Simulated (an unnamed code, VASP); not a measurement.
# MgBr2 (MgBr2 monolayer (from P-3m1)): VASP beside the unnamed code

Aim: how closely do two programs agree when they are given the same cell, functional and k mesh? The cell is taken from a series of runs on this material, whose earlier steps may have relaxed, scaled, displaced or heated it; both programs get it as it stands.

Program: the unnamed code. Level of theory: plane waves, with VASP 6.6.1 beside it; HSE06. Results are calculated unless marked as measured.

### Step 1. The structure

The cell holds 3 atoms: 1 Mg and 2 Br. Its edges and angles: a = 3.880 Å, b = 3.880 Å, c = 38.000 Å, α = 90.0°, β = 90.0°, γ = 120.0°. Vacuum lies along c.

Structure file:

```xyz
3
Lattice="3.8804 0.0000 0.0000 -1.9402 3.3606 0.0000 0.0000 0.0000 38.0000" Properties=species:S:1:pos:R:3
Mg    0.0000    2.2404   19.0000
Br    0.0000    0.0000   20.5081
Br    1.9402    1.1202   17.4919
```

### Step 2. VASP: single point, HSE06

With cell and atoms fixed, the geometry can't cause a difference; cores, projectors, grids and the points listed under the comparison can.

Lines of VASP's logs that name or quote its potential files are left out.

The run reads the wave functions of an earlier VASP run, which isn't shown here.

Input file INCAR:

```
SYSTEM = MgBr2
PREC = Accurate
ENCUT = 400
EDIFF = 1E-06
NELM = 100
ISMEAR = 0
SIGMA = 0.01
LREAL = .FALSE.
ALGO = Normal
LHFCALC = .TRUE.
AEXX = 0.25
GGA = PE
HFSCREEN = 0.208
LASPH = .TRUE.
NBANDS = 14
PRECFOCK = Fast
LORBIT = 11
LWAVE = .FALSE.
LCHARG = .FALSE.
NCORE = 4
ISIF = 2
LDIPOL = .TRUE.
IDIPOL = 3
DIPOL = 0.5 0.5 0.5
LVHAR = .TRUE.
```

Input file POSCAR:

```
MgBr2
1.0
    3.8804311301      0.0000000000      0.0000000000
   -1.9402155651      3.3605519363      0.0000000000
    0.0000000000      0.0000000000     38.0000000000
Mg Br
1 2
Direct
    0.3333333333      0.6666666667      0.5000000000
    0.0000000000      0.0000000000      0.5396877436
    0.6666666667      0.3333333333      0.4603122564
```

Input file KPOINTS:

```
Automatic mesh
0
Gamma
3 3 1
0 0 0
```

Potentials, in the order of the species: Mg and Br (PBE family, release 64).

Run with:

```sh
$ mpirun -np 4 vasp_std
```

Numbers of over 12 decimals in the logs are rounded to 6 here.

What it wrote:

```text
[banner, memory and clock lines left out]
running    4 mpi-ranks, on    1 nodes
 distrk:  each k-point on    4 cores,    1 groups
 distr:  one band on    4 cores,    1 groups

 POSCAR found type information on POSCAR MgBr
 POSCAR found :  2 types and       3 ions
 LDA part: xc-table for (Slater+PW92), standard interpolation
 found WAVECAR, reading the header
 POSCAR, INCAR and KPOINTS ok, starting setup
 FFT: planning ... GRIDC
 FFT: planning ... GRID_SOFT
 FFT: planning ... GRID
 reading WAVECAR
 the WAVECAR file was read successfully
 initial charge from wavefunction
 entering main loop
       N       E                     dE             d eps       ncg     rms          rms(c)
DAV:   1    -0.109684984258E+02   -0.10968E+02   -0.21637E-01   108   0.296E+00    0.684E-01
DAV:   2    -0.109706429942E+02   -0.21446E-02   -0.10097E-02   108   0.516E-01    0.395E-01
DAV:   3    -0.109699393194E+02    0.70367E-03   -0.56988E-04   108   0.142E-01    0.235E-01
DAV:   4    -0.109697488256E+02    0.19049E-03   -0.23229E-04   102   0.832E-02    0.141E-01
DAV:   5    -0.109696938922E+02    0.54933E-04   -0.43238E-05   102   0.384E-02    0.838E-02
DAV:   6    -0.109696728954E+02    0.20997E-04   -0.87519E-06   108   0.203E-02    0.481E-02
DAV:   7    -0.109696649401E+02    0.79554E-05   -0.34410E-06   108   0.132E-02    0.271E-02
DAV:   8    -0.109696619518E+02    0.29883E-05   -0.11505E-06    84   0.797E-03    0.155E-02
DAV:   9    -0.109696608001E+02    0.11517E-05   -0.52302E-07    84   0.570E-03    0.863E-03
DAV:  10    -0.109696603192E+02    0.48089E-06   -0.16498E-07    84   0.325E-03
   1 F= -.10969660E+02 E0= -.10969660E+02  d E =-.985068E-43
```

Parts of OUTCAR (step 2):

```text
ion  position               nearest neighbor table
   1  0.333  0.667  0.500-   3 2.70   3 2.70   2 2.70   2 2.70   2 2.70   3 2.70
   2  0.000  0.000  0.540-   1 2.70   1 2.70   1 2.70
   3  0.667  0.333  0.460-   1 2.70   1 2.70   1 2.70

  LATTYP: Found a hexagonal cell.
 ALAT       =     3.8804311301
 C/A-ratio  =     9.7927263044

 Subroutine GETGRP returns: Found 12 space group operations
 (whereof  6 operations were pure point group operations)

The static configuration has the point symmetry C_3v.
 The point group associated with its full space group is D_3d.

 Found      3 irreducible k-points:

   k-points           NKPTS =      3   k-points in BZ     NKDIM =      9   number of bands    NBANDS=     14

   dimension x,y,z NGX =    28 NGY =   28 NGZ =  250
   dimension x,y,z NGXF=    56 NGYF=   56 NGZF=  500

   ENCUT  =  400.0 eV  29.40 Ry    5.42 a.u.   6.33  6.33 61.97*2*pi/ulx,y,z

   NELECT =      16.0000    total number of electrons

 k-points in reciprocal lattice and weights: Automatic mesh
   0.00000000  0.00000000  0.00000000       0.111
   0.33333333 -0.00000000  0.00000000       0.667
   0.33333333  0.33333333  0.00000000       0.222

  exchange ACFDT corr.  =         0.00000000  see jH, gK, PRB 81, 115126

 dipolmoment           0.000000      0.000000      0.000000 electrons x Angstroem

 average (electrostatic) potential at core
       1 -42.2350       2 -66.3280       3 -66.3280

 E-fermi :  -6.9549

 k-point     1 :       0.0000    0.0000    0.0000
  band No.  band energies     occupation
    ...
      4      -7.4679      2.00000
      5      -7.3903      2.00000
      6      -7.3903      2.00000
      7      -7.0509      2.00000
      8      -7.0509      2.00000
      9      -1.0844      0.00000
     10       0.1601      0.00000
     11       0.9676      0.00000
     12       1.0681      0.00000
     13       1.2661      0.00000
    ...

 k-point     2 :       0.3333   -0.0000    0.0000
  band No.  band energies     occupation
    ...
      4      -9.4686      2.00000
      5      -8.3529      2.00000
      6      -8.0186      2.00000
      7      -7.4258      2.00000
      8      -7.3430      2.00000
      9      -0.0070      0.00000
     10       0.9236      0.00000
     11       1.8074      0.00000
     12       2.2885      0.00000
     13       2.6099      0.00000
    ...

 k-point     3 :       0.3333    0.3333    0.0000
  band No.  band energies     occupation
    ...
      4      -9.4267      2.00000
      5      -9.4267      2.00000
      6      -8.7660      2.00000
      7      -7.6408      2.00000
      8      -7.6408      2.00000
      9       0.5461      0.00000
     10       2.3854      0.00000
     11       2.3854      0.00000
     12       3.6611      0.00000
     13       4.1089      0.00000
    ...

  Total       -0.2409203     -0.2409203     -0.6086297      0.0000000      0.0000000     -0.0000000
  in kB       -0.7789502     -0.7789502     -1.9678390      0.0000000      0.0000000     -0.0000000
  external PRESSURE =      -1.1752465 kB  Pullay stress =       0.0000000 kB

  energy-cutoff  :      400.00
  volume of cell :      495.53
      direct lattice vectors                 reciprocal lattice vectors
     3.880431130  0.000000000  0.000000000     0.257703324  0.148785083  0.000000000
    -1.940215565  3.360551936  0.000000000     0.000000000  0.297570167  0.000000000
     0.000000000  0.000000000 38.000000000     0.000000000  0.000000000  0.026315789

 POSITION                                       TOTAL-FORCE (eV/Angst)
 -----------------------------------------------------------------------------------
     -0.00000      2.24037     19.00000        -0.000000      0.000000     -0.000000
      0.00000      0.00000     20.50813        -0.000000      0.000000     -0.195163
      1.94022      1.12018     17.49187         0.000000      0.000000      0.195163
 -----------------------------------------------------------------------------------
    total drift:                                0.000000     -0.000000     -0.000013

  FREE ENERGIE OF THE ION-ELECTRON SYSTEM (eV)
  ---------------------------------------------------
  free  energy   TOTEN  =       -10.9696603192 eV

  energy  without entropy=      -10.9696603192  energy(sigma->0) =      -10.96966032

 vacuum level on the upper side and lower side of the slab         1.200         1.200

 total charge
# of ion       s       p       d       tot
------------------------------------------
    1        0.122   0.112   0.033   0.267
    2        1.601   3.330   0.010   4.941
    3        1.601   3.330   0.010   4.941
--------------------------------------------------
tot          3.325   6.771   0.052  10.149
```

[end of part 1 of 2]

[Lines on the potential files, build, host, timing and source positions are cut from VASP's logs without a mark.]

[Logs are printed without paths, hosts, clocks, repeated set-up lines and the standing remarks that a program may print on its own settings, such as how far it seeks lower states.]

[Hosts, paths, dates, database ids (printed as entryN), source tags and the programs' standing remarks are cut or masked in the printed files.]

[VASP runs that did not converge can be left out without a line of their own.]
